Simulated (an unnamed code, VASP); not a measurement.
## Ga2S3 in two plane-wave programs

Wanted: the spread between two codes on one cell, functional and k mesh. The cell is taken from a series of runs on this material, whose earlier steps may have relaxed, scaled, displaced or heated it; both programs get it as it stands.

Method: plane waves, with VASP 6.6.1 beside it; LDA, in the unnamed code.

## 1. Starting point

The structure is orthorhombic, space group Imm2 (No. 44). The conventional cell has a = 3.673 Å, b = 11.141 Å, c = 5.346 Å, α = 90.00°, β = 90.00°, γ = 90.00°. Nearest to Ga lie 4 S at 2.20 to 2.32 Å. Nearest to S lie 3 Ga at 2.32 Å. Nearest to S lie 2 Ga at 2.20 Å. Farther neighbours and most contacts between anions are not listed.

## 2. The unnamed code: single point, LDA

The unnamed code runs on its PAW soft_1 files.

A single point takes one fixed geometry, so differences don't come from the geometry; what else differs is listed under the comparison.

File input.yaml:

```yaml
crystal:
  lattice:
    - [-1.83633776, 5.57061928, 2.67305246]
    - [1.83633776, -5.57061928, 2.67305246]
    - [1.83633776, 5.57061928, -2.67305246]
  atoms:
    - { symbol: Ga, position: [0.16642079, 0.00736566, 0.15905513] }
    - { symbol: Ga, position: [0.84831053, 0.00736566, 0.84094487] }
    - { symbol: S, position: [0.90747666, 0.24172383, 0.66575283] }
    - { symbol: S, position: [0.575971, 0.24172383, 0.33424717] }
    - { symbol: S, position: [0.25182003, 0.25182003, 0.0] }
kpoints:
  mp_grid: { grid: [8, 8, 8] }
hamiltonian:
  xc: lda
  pseudopotentials: { kind: paw, paw: { folder: soft_1 }, xc_functional: pbe }
scf:
  occupations: { method: fixed }
  n_extra_bands: 74
output:
  optics: { e_range: [0, 25], de: 0.1, sigma: 0.2 }
```

Launch:

```
$ dft run input.yaml --threads 2 --pin off --max-ram 73728MiB --backend cuda --events-out ev --progress --plain --runs-dir out --devices 1 --max-vram 13GiB
```

Numbers of over 12 decimals in the logs are rounded to 6 here.

The program printed:

```text
basis.fft_grid_basis auto: the FFT boxes are laid along the combinations [[1, 1, 0], [0, 1, 1], [0, 0, 1]] of the cell's own vectors, 5.346, 3.673 and 6.446 Å long. The dense box has 36×25×45 points. Along the cell's own vectors, as sized, it would have 45×45×45, 2.25 times as many. Of the 4 symmetry operations that the crystal satisfies within crystal.symmetry.tolerance (time reversal apart; of a slab, those that ke [...]
scf.n_extra_bands = 74 over 22 filled bands (N_el = 44.0): the run solves 96 bands
GPUs: using 1 of 1 available (devices: 1).
Engine: dft, x86_64-unknown-linux-gnu
Pseudopotentials: kind: paw
Pseudopotential: Ga, paw, valence charge 13, recommended cutoff 420 eV (normal), soft_1/Ga.paw
Pseudopotential: S, paw, valence charge 6, recommended cutoff 420 eV (normal), soft_1/S.paw
Functional definition: SPW92
  exchange = slater_x
  correlation = pw_c
device memory: the entry about to start is reckoned to put 3.7 GiB on a device that reports 41.0 GiB free (of which the cap on the GPU budget leaves the run 13.0 GiB)
GPU FFT provider: cuFFT
GPU libraries: cuBLAS 13.8.2, cuFFT 12.4.0, cuSOLVER 12.3.4
Crystal: 5 atoms, lattice volume = 109.376 Å³
Basis set: ecut = 420 eV, 2133 PW (Γ), FFT grids on a1+a2, a2+a3, a3
Bands: 96, of which v1, the nominal top of the filled ones, is band 22 counted from 1 (21 counted from 0)
Symmetry: 4 space group operations
Space group: Imm2 (ITA 44), of the structure as read, at distance tolerance 4.8e-5 Å
k-points: 95 of 512 (time reversal used)
Non-local potential: Ga, projectors of the file, l = 0: 2, l = 1: 2, l = 2: 3, l = 3: 1
Non-local potential: S, projectors of the file, l = 0: 2, l = 1: 2, l = 2: 1
PAW form: soft (Blöchl's): semilocal exchange-correlation on the pseudo side does not see the compensation charge
PAW frozen core: Ga, regenerated for the run's functional, and the local potential with it (the file was generated under x = pbe(κ = 0.804, μ = 0.219515), c = pbe(β = 0.066725))
PAW frozen core: S, regenerated for the run's functional, and the local potential with it (the file was generated under x = pbe(κ = 0.804, μ = 0.219515), c = pbe(β = 0.066725))
PAW one-centre angular grid: Ga, 590 points (default); XC on 64 Gauss nodes
PAW one-centre angular grid: S, 110 points (default); XC on 64 Gauss nodes
Initial density: superposition of atomic densities (chi_scale 0.1, normalization cell, long waves kept (reshape's long-wave potential 0.05 eV rms))
Initial wavefunctions: pseudopotential atomic-orbital guess
GPU buffer pool allocated for 40500 grid points (all kernels)
GPU transforms: local potential and band sums: pruned to the plane-wave sphere, on 36×25×45
Functional: x = slater, c = lda
SCF iter   1: F=—  HF=-10026.433013 eV  |F-HF|=—  |Δ(HF+E_count)|=         —  Δρ=4.80e-2  dr2=1.66e0  ethr=3.10e-3  ⟨swp⟩=4.0  Hψ=32122  notcnv=0  defer=6832
preconditioner: auto → Resta (q_TF=auto, 2.344 Å⁻¹)  ε∞=1.5  [insulator: Δε(μ)=1.680 eV  Ē_g=32.577 eV  n_scr=20 (ndim 8)  ℏωp=23.6 eV  f_vac=0.000  ε∞_Penn≈1.5]
SCF iter   2: F=—  HF=-10025.945965 eV  |F-HF|=—  |Δ(HF+E_count)|=   4.87e-1  Δρ=1.91e-2  dr2=2.21e-1  ethr=3.10e-3  ⟨swp⟩=2.0  Hψ=10741  notcnv=0  defer=6791
SCF iter   3: F=—  HF=-10025.867115 eV  |F-HF|=—  |Δ(HF+E_count)|=   7.89e-2  Δρ=7.08e-3  dr2=4.28e-2  ethr=5.02e-4  ⟨swp⟩=2.0  Hψ=4969  notcnv=0  defer=6838
SCF iter   4: F=—  HF=-10025.849657 eV  |F-HF|=—  |Δ(HF+E_count)|=   1.75e-2  Δρ=1.01e-3  dr2=1.12e-3  ethr=9.73e-5  ⟨swp⟩=2.0  Hψ=4968  notcnv=0  defer=6839
SCF iter   5: F=—  HF=-10025.849477 eV  |F-HF|=—  |Δ(HF+E_count)|=   1.80e-4  Δρ=3.57e-4  dr2=1.08e-4  ethr=2.55e-6  ⟨swp⟩=2.0  Hψ=8903  notcnv=0  defer=6839
SCF iter   6: F=—  HF=-10025.849537 eV  |F-HF|=—  |Δ(HF+E_count)|=   6.03e-5  Δρ=1.75e-4  dr2=6.39e-5  ethr=2.45e-7  ⟨swp⟩=2.3  Hψ=4611  notcnv=0  defer=6480
SCF iter   7: F=—  HF=-10025.849489 eV  |F-HF|=—  |Δ(HF+E_count)|=   4.78e-5  Δρ=2.89e-5  dr2=1.55e-6  ethr=1.45e-7  ⟨swp⟩=3.0  Hψ=4764  notcnv=0  defer=6434
SCF iter   8: F=—  HF=-10025.849605 eV  |F-HF|=—  |Δ(HF+E_count)|=   1.16e-4  Δρ=6.98e-6  dr2=5.12e-8  ethr=3.53e-9  ⟨swp⟩=2.3  Hψ=7406  notcnv=0  defer=6434
SCF iter   9: F=—  HF=-10025.849605 eV  |F-HF|=—  |Δ(HF+E_count)|=   4.74e-8  Δρ=2.15e-6  dr2=4.42e-9  ethr=1.16e-10  ⟨swp⟩=2.1  Hψ=4748  notcnv=0  defer=6434
SCF iter  10: F=—  HF=-10025.849605 eV  |F-HF|=—  |Δ(HF+E_count)|=   7.16e-9  Δρ=4.64e-7  dr2=2.73e-10  ethr=1.01e-11  ⟨swp⟩=2.0  Hψ=4752  notcnv=0  defer=6434
SCF iter  11: F=—  HF=-10025.849605 eV  |F-HF|=—  |Δ(HF+E_count)|=  3.09e-11  Δρ=1.42e-7  dr2=2.93e-11  ethr=1.00e-12  ⟨swp⟩=2.0  Hψ=3667  notcnv=0  defer=6434
SCF iter  12: F=-10025.849605 eV  HF=-10025.849605 eV  |F-HF|=0.00e0  |Δ(HF+E_count)|=  1.82e-12  Δρ=1.95e-8  dr2=4.52e-13  ethr=1.00e-12  ⟨swp⟩=14.1  Hψ=77195  notcnv=0
SCF 1 converged in 12 iterations: F = -10025.849605 eV  dr2 = 4.52e-13
  greatest PAW one-centre occupation: 0.995 electrons in one spin orbital (limit 2), on the Ga atom at site 0 (counted from 0), in its partial waves of l = 2
device memory: the entry about to start is reckoned to put 0.1 GiB on a device that reports 40.9 GiB free (of which the cap on the GPU budget leaves the run 13.0 GiB)
Optics k sum: 0 of 95 k-points
Optics k sum: 5 of 95 k-points
[...]
Optics k sum: 95 of 95 k-points
device memory: the entry about to start is reckoned to put 0.1 GiB on a device that reports 41.1 GiB free (of which the cap on the GPU budget leaves the run 13.0 GiB)
SCF converged after 12 iterations
Free energy (F): -10025.849605 eV
Harris-Foulkes:  -10025.849605 eV  (|F-HF|=0.00e0)
Internal energy: -10025.849605 eV  (E = F + TS)
E sigma→0 (E₀):  -10025.849605 eV
Fermi energy:    5.506451 eV
--- Per-component energies (eV) ---
  E_band       = -200.846532
  E_kinetic    = 540.362572
  E_local      = -4060.103788  (includes V_loc(G=0)·N_el)
  E_nonlocal   = -73.034963
  E_hartree    = 2304.731971
  E_xc         = -388.819683
  E_vxc        = -359.331470  (∫ρ·V_xc dr)
  E_paw        = -5565.933930  (= ΣΔE_a)
  E_vpaw       = -858.202388  (= ΣTr[D̂ρ^β])
  E_aug_tail   = -0.000422  (compensation charges beyond the density's cutoff)
  E_ewald      = -2786.967918
  E_core_change = 3.916556  (= ΣΔE_core)
  E_smearing   = -0.000000  (= −TS)
  E_closure    = -0.000000  (closes the sum)
  Σ components = -10025.849605   (vs F -10025.849605, Δ=0.00e0)
--- Band table (eV; the first three rows and the last of 95) ---
  k-point 0: bands = [... 18 lower, 3.2825, 4.4162, 4.4942, 5.3752, 6.7568, 7.9372, 9.4773, 10.5181, ... 70 higher]
  k-point 1: bands = [... 18 lower, 2.7764, 4.2567, 4.3023, 4.9049, 7.4712, 8.7277, 9.8370, 10.2218, ... 70 higher]
  k-point 2: bands = [... 18 lower, 2.5319, 3.6299, 3.9124, 4.3269, 8.1895, 9.1524, 9.4899, 9.7060, ... 70 higher]
  k-point 94: bands = [... 18 lower, 3.2681, 3.4741, 3.5462, 5.5065, 7.5065, 7.7469, 7.8099, 10.2438, ... 70 higher]
```

Wall time 85 s (1 × NVIDIA H100 80GB HBM3 (shared by up to 6 runs) with 2 threads of AMD EPYC 7R13 (Zen 3), shared host); peak memory 2.8 GiB.

Reading the cycles: dr2 is the Hartree energy of the density residual (eV), the measure of convergence; HF is the Harris–Foulkes estimate of the energy, which meets the free energy F at convergence.

## 3. VASP: single point, LDA

The same cell, functional (in two slightly different forms) and mesh now go to VASP, with its own data sets.

Lines of VASP's logs that name or quote its potential files are left out.

File INCAR:

```
SYSTEM = Ga2S3
PREC = Accurate
ENCUT = 400
EDIFF = 1E-06
NELM = 120
ISMEAR = 0
SIGMA = 0.01
LREAL = .FALSE.
ALGO = Normal
GGA = PW92
NBANDS = 28
LORBIT = 11
LWAVE = .FALSE.
LCHARG = .FALSE.
ISIF = 2
LASPH = .TRUE.
GGA_COMPAT = .FALSE.
EFERMI = MIDGAP
KPAR = 2
```

File POSCAR:

```
Ga2S3
1.0
   -1.8363377600      5.5706192800      2.6730524600
    1.8363377600     -5.5706192800      2.6730524600
    1.8363377600      5.5706192800     -2.6730524600
Ga S
2 3
Direct
    0.1664207900      0.0073656600      0.1590551300
    0.8483105300      0.0073656600      0.8409448700
    0.9074766600      0.2417238300      0.6657528300
    0.5759710000      0.2417238300      0.3342471700
    0.2518200300      0.2518200300      0.0000000000
```

File KPOINTS:

```
Automatic mesh
0
Gamma
8 8 8
0 0 0
```

Potentials, in the order of the species: Ga_d and S (LDA family, release 64).

Launch:

```
$ mpirun -np 2 vasp_std
```

The program printed:

```text
[banner, memory and clock lines left out]
running    2 mpi-ranks, on    1 nodes
 distrk:  each k-point on    1 cores,    2 groups
 distr:  one band on    1 cores,    1 groups

 POSCAR found type information on POSCAR GaS
 POSCAR found :  2 types and       5 ions
|                                                                             |
|               ----> ADVICE to this user running VASP <----                  |
|                                                                             |
|     You enforced a specific xc type in the INCAR file but a different       |
|     [... a line on the potential file left out ...]
|     I HOPE YOU KNOW WHAT YOU ARE DOING!                                     |
|                                                                             |

 LDA part: xc-table for (Slater(with rela. corr.)+PW92), standard interpolation
 POSCAR, INCAR and KPOINTS ok, starting setup
 FFT: planning ... GRIDC
 FFT: planning ... GRID_SOFT
 FFT: planning ... GRID
 WAVECAR not read
 entering main loop
       N       E                     dE             d eps       ncg     rms          rms(c)
DAV:   1     0.332974186621E+03    0.33297E+03   -0.18018E+04  5388   0.182E+03
DAV:   2     0.182447458664E+02   -0.31473E+03   -0.30458E+03  6080   0.440E+02
DAV:   3    -0.235135597874E+02   -0.41758E+02   -0.41010E+02  6292   0.136E+02
DAV:   4    -0.255096871536E+02   -0.19961E+01   -0.19877E+01  7376   0.313E+01
DAV:   5    -0.255522802079E+02   -0.42593E-01   -0.42564E-01  6604   0.418E+00    0.108E+01
DAV:   6    -0.246445142216E+02    0.90777E+00   -0.17425E+00  8248   0.266E+01    0.754E+00
DAV:   7    -0.245590722253E+02    0.85442E-01   -0.77639E-01  7544   0.593E+00    0.232E+00
DAV:   8    -0.245491538295E+02    0.99184E-02   -0.15549E-01  6840   0.508E+00    0.109E+00
DAV:   9    -0.245476271627E+02    0.15267E-02   -0.13851E-02  8220   0.166E+00    0.274E-01
DAV:  10    -0.245476202962E+02    0.68665E-05   -0.28302E-03  8324   0.483E-01    0.913E-02
DAV:  11    -0.245476599616E+02   -0.39665E-04   -0.57435E-04  6196   0.214E-01    0.516E-02
DAV:  12    -0.245476600241E+02   -0.62494E-07   -0.42704E-05  7296   0.102E-01    0.190E-02
DAV:  13    -0.245476614684E+02   -0.14443E-05   -0.10679E-05  6504   0.363E-02    0.112E-02
DAV:  14    -0.245476614674E+02    0.97225E-09   -0.94082E-07  3708   0.113E-02
   1 F= -.24547661E+02 E0= -.24547661E+02  d E =0.000000E+00
```

OUTCAR, selected parts (step 3):

```text
ion  position               nearest neighbor table
   1  0.166  0.007  0.159-   5 2.20   4 2.32   3 2.32   3 2.32
   2  0.848  0.007  0.841-   5 2.20   3 2.32   4 2.32   4 2.32
   3  0.907  0.242  0.666-   2 2.32   1 2.32   1 2.32
   4  0.576  0.242  0.334-   1 2.32   2 2.32   2 2.32
   5  0.252  0.252  0.000-   2 2.20   1 2.20

  LATTYP: Found a body centered orthorhombic cell.
 ALAT       =     3.6726755200
 B/A-ratio  =     1.4556431383
 C/A-ratio  =     3.0335482945

 Subroutine GETGRP returns: Found  4 space group operations
 (whereof  4 operations were pure point group operations)

The static configuration has the point symmetry C_2v.

 Found     95 irreducible k-points:

   k-points           NKPTS =     95   k-points in BZ     NKDIM =     95   number of bands    NBANDS=     28

   dimension x,y,z NGX =    42 NGY =   42 NGZ =   42
   dimension x,y,z NGXF=    84 NGYF=   84 NGZF=   84

   ENCUT  =  400.0 eV  29.40 Ry    5.42 a.u.  10.51 10.51 10.51*2*pi/ulx,y,z

   NELECT =      44.0000    total number of electrons

 k-points in reciprocal lattice and weights: Automatic mesh
   0.00000000  0.00000000  0.00000000       0.002
   0.12500000  0.00000000  0.00000000       0.008
   0.25000000  0.00000000  0.00000000       0.008
   0.37500000  0.00000000 -0.00000000       0.008
   0.50000000  0.00000000  0.00000000       0.004
   0.00000000  0.12500000  0.00000000       0.008
   0.12500000  0.12500000  0.00000000       0.016
   0.25000000  0.12500000 -0.00000000       0.016
   0.37500000  0.12500000 -0.00000000       0.016
[...]
-0.37500000 -0.37500000  0.37500000       0.004
   0.50000000  0.50000000  0.50000000       0.002

 average (electrostatic) potential at core
       1 -68.1017       2 -68.1017       3 -88.6671       4 -88.6671       5 -87.7293

 E-fermi :   4.1136

 k-point     1 :       0.0000    0.0000    0.0000
  band No.  band energies     occupation
    ...
     18       0.3608      2.00000
     19       1.2516      2.00000
     20       2.3836      2.00000
     21       2.4598      2.00000
     22       3.3435      2.00000
     23       4.7527      0.00000
     24       5.9203      0.00000
     25       7.4646      0.00000
     26       8.5126      0.00000
     27       8.5884      0.00000
    ...

 k-point     2 :       0.1250    0.0000    0.0000
  band No.  band energies     occupation
    ...
     18       0.3902      2.00000
     19       1.2340      2.00000
     20       1.9911      2.00000
     21       2.3339      2.00000
     22       3.3117      2.00000
     23       5.0987      0.00000
     24       5.9233      0.00000
     25       7.4436      0.00000
     26       8.4525      0.00000
     27       8.6129      0.00000
    ...

 k-point     3 :       0.2500    0.0000    0.0000
  band No.  band energies     occupation
    ...
     18       0.5108      2.00000
     19       1.1649      2.00000
     20       1.2058      2.00000
     21       2.1194      2.00000
     22       3.2557      2.00000
     23       5.5859      0.00000
     24       5.8760      0.00000
     25       7.3327      0.00000
     26       8.1442      0.00000
     27       8.8076      0.00000
    ...

  Total       -1.9036709     -1.8689479     -1.7557797      0.0000000      0.0000000      0.0000000
  in kB      -27.8855317    -27.3768988    -25.7191787      0.0000000      0.0000000      0.0000000
  external PRESSURE =     -26.9938697 kB  Pullay stress =       0.0000000 kB

  energy-cutoff  :      400.00
  volume of cell :      109.38
      direct lattice vectors                 reciprocal lattice vectors
    -1.836337760  5.570619280  2.673052460     0.000000000  0.089756628  0.187052072
     1.836337760 -5.570619280  2.673052460     0.272281064  0.000000000  0.187052072
     1.836337760  5.570619280 -2.673052460     0.272281064  0.089756628  0.000000000

 POSITION                                       TOTAL-FORCE (eV/Angst)
 -----------------------------------------------------------------------------------
      0.00000      1.77207      0.03938         0.000000      0.033002      0.007113
      0.00000      9.36917      0.03938         0.000000     -0.033002      0.007113
      0.00000      7.41731      1.29228        -0.000000      0.026716      0.014978
     -0.00000      3.72393      1.29228         0.000000     -0.026716      0.014978
      0.00000      0.00000      1.34626        -0.000000     -0.000000     -0.044180
 -----------------------------------------------------------------------------------
    total drift:                                0.000003      0.000001      0.000200

  FREE ENERGIE OF THE ION-ELECTRON SYSTEM (eV)
  ---------------------------------------------------
  free  energy   TOTEN  =       -24.5476614674 eV

  energy  without entropy=      -24.5476614674  energy(sigma->0) =      -24.54766147

 total charge
# of ion       s       p       d       tot
------------------------------------------
    1        0.840   0.796  10.062  11.697
    2        0.840   0.796  10.062  11.697
    3        1.340   2.373   0.000   3.713
    4        1.340   2.373   0.000   3.713
    5        1.347   2.368   0.000   3.715
--------------------------------------------------
tot          5.707   8.705  20.123  34.535

[... 3 further parts left out ...]
```

The run ends at a pressure of -2.70 GPa, with forces up to 0.044 eV/Å.

## 4. Side by side

Known differences besides the potentials themselves: fixed occupations in the unnamed code, narrow Gaussian smearing in VASP; the cutoff is 420 eV in the unnamed code and 400 eV in VASP; VASP's log shows a relativistic correction to its local exchange, the unnamed code's none. Total energies have different zeros and are not compared.

The two programs side by side:

```tsv
quantity	unnamed code	VASP	difference
gap on the k mesh (eV)	1.250	1.278	-0.028
```

A gap on the mesh is an upper bound, since the band edges may lie between its points.

## 5. Summary of results

* difference in gap on the k mesh (single point, LDA): -0.028 eV

The difference in gap on the k mesh is -0.028 eV (single point, LDA), within the 0.08 eV picked in this series as the mark of a large difference. How closely two codes agree says nothing of how well the functional describes the real material.

[Lines on the potential files, build, host, timing and source positions are cut from VASP's logs without a mark.]

[Logs are printed without paths, hosts, clocks, repeated set-up lines and the standing remarks that a program may print on its own settings, such as how far it seeks lower states.]

[Hosts, paths, dates, database ids (printed as entryN), source tags and the programs' standing remarks are cut or masked in the printed files.]

[VASP runs that did not converge can be left out without a line of their own.]
